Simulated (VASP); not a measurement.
HfTa: equation of state with PBE

HfTa:

```
CELL_PARAMETERS angstrom
1.71275 -2.39960 0.00000
1.71275 2.39960 0.00000
0.00000 0.00000 4.84755
ATOMIC_POSITIONS crystal
Ta 0.50000 0.50000 0.50000
Hf 0.00000 0.00000 0.00000
```

The cell comes from a database or a generator and needn't be the stable form of this composition.

```yaml
Program: VASP 6.6.1
Task: equation of state
Functional: PBE
Potentials_or_basis: VASP PAW PBE potentials, release 64 (Ta_pv, Hf_pv)
Cutoff: 520 eV
k_mesh: 10 × 10 × 6
Occupations: fermi-dirac, width 0.05 eV
Spin: no spin polarisation
```

```
Equilibrium volume                        : 19.99 Å³/atom
Bulk modulus at fixed shape and positions : 142 GPa
Pressure derivative of the bulk modulus   : 3.7
```

Energy against volume, from the lowest point:
| volume (Å³/atom) | energy (meV/atom) |
| --- | --- |
| 18.728 | 39.09 |
| 19.126 | 17.71 |
| 19.525 | 4.93 |
| 19.923 | 0.00 |
| 20.321 | 2.20 |
| 20.720 | 10.91 |
| 21.118 | 25.55 |

All runs of the series together: 6.7 min on 1 thread of Intel(R) Xeon(R) Platinum 8488C (Sapphire Rapids), on a shared host.

Caveat: the cell was scaled at fixed shape and fractional positions, which overstates the stiffness of a crystal with free parameters, most of all of layers and chains. The run has no spin-orbit coupling, so splittings on Hf, Ta are missing.
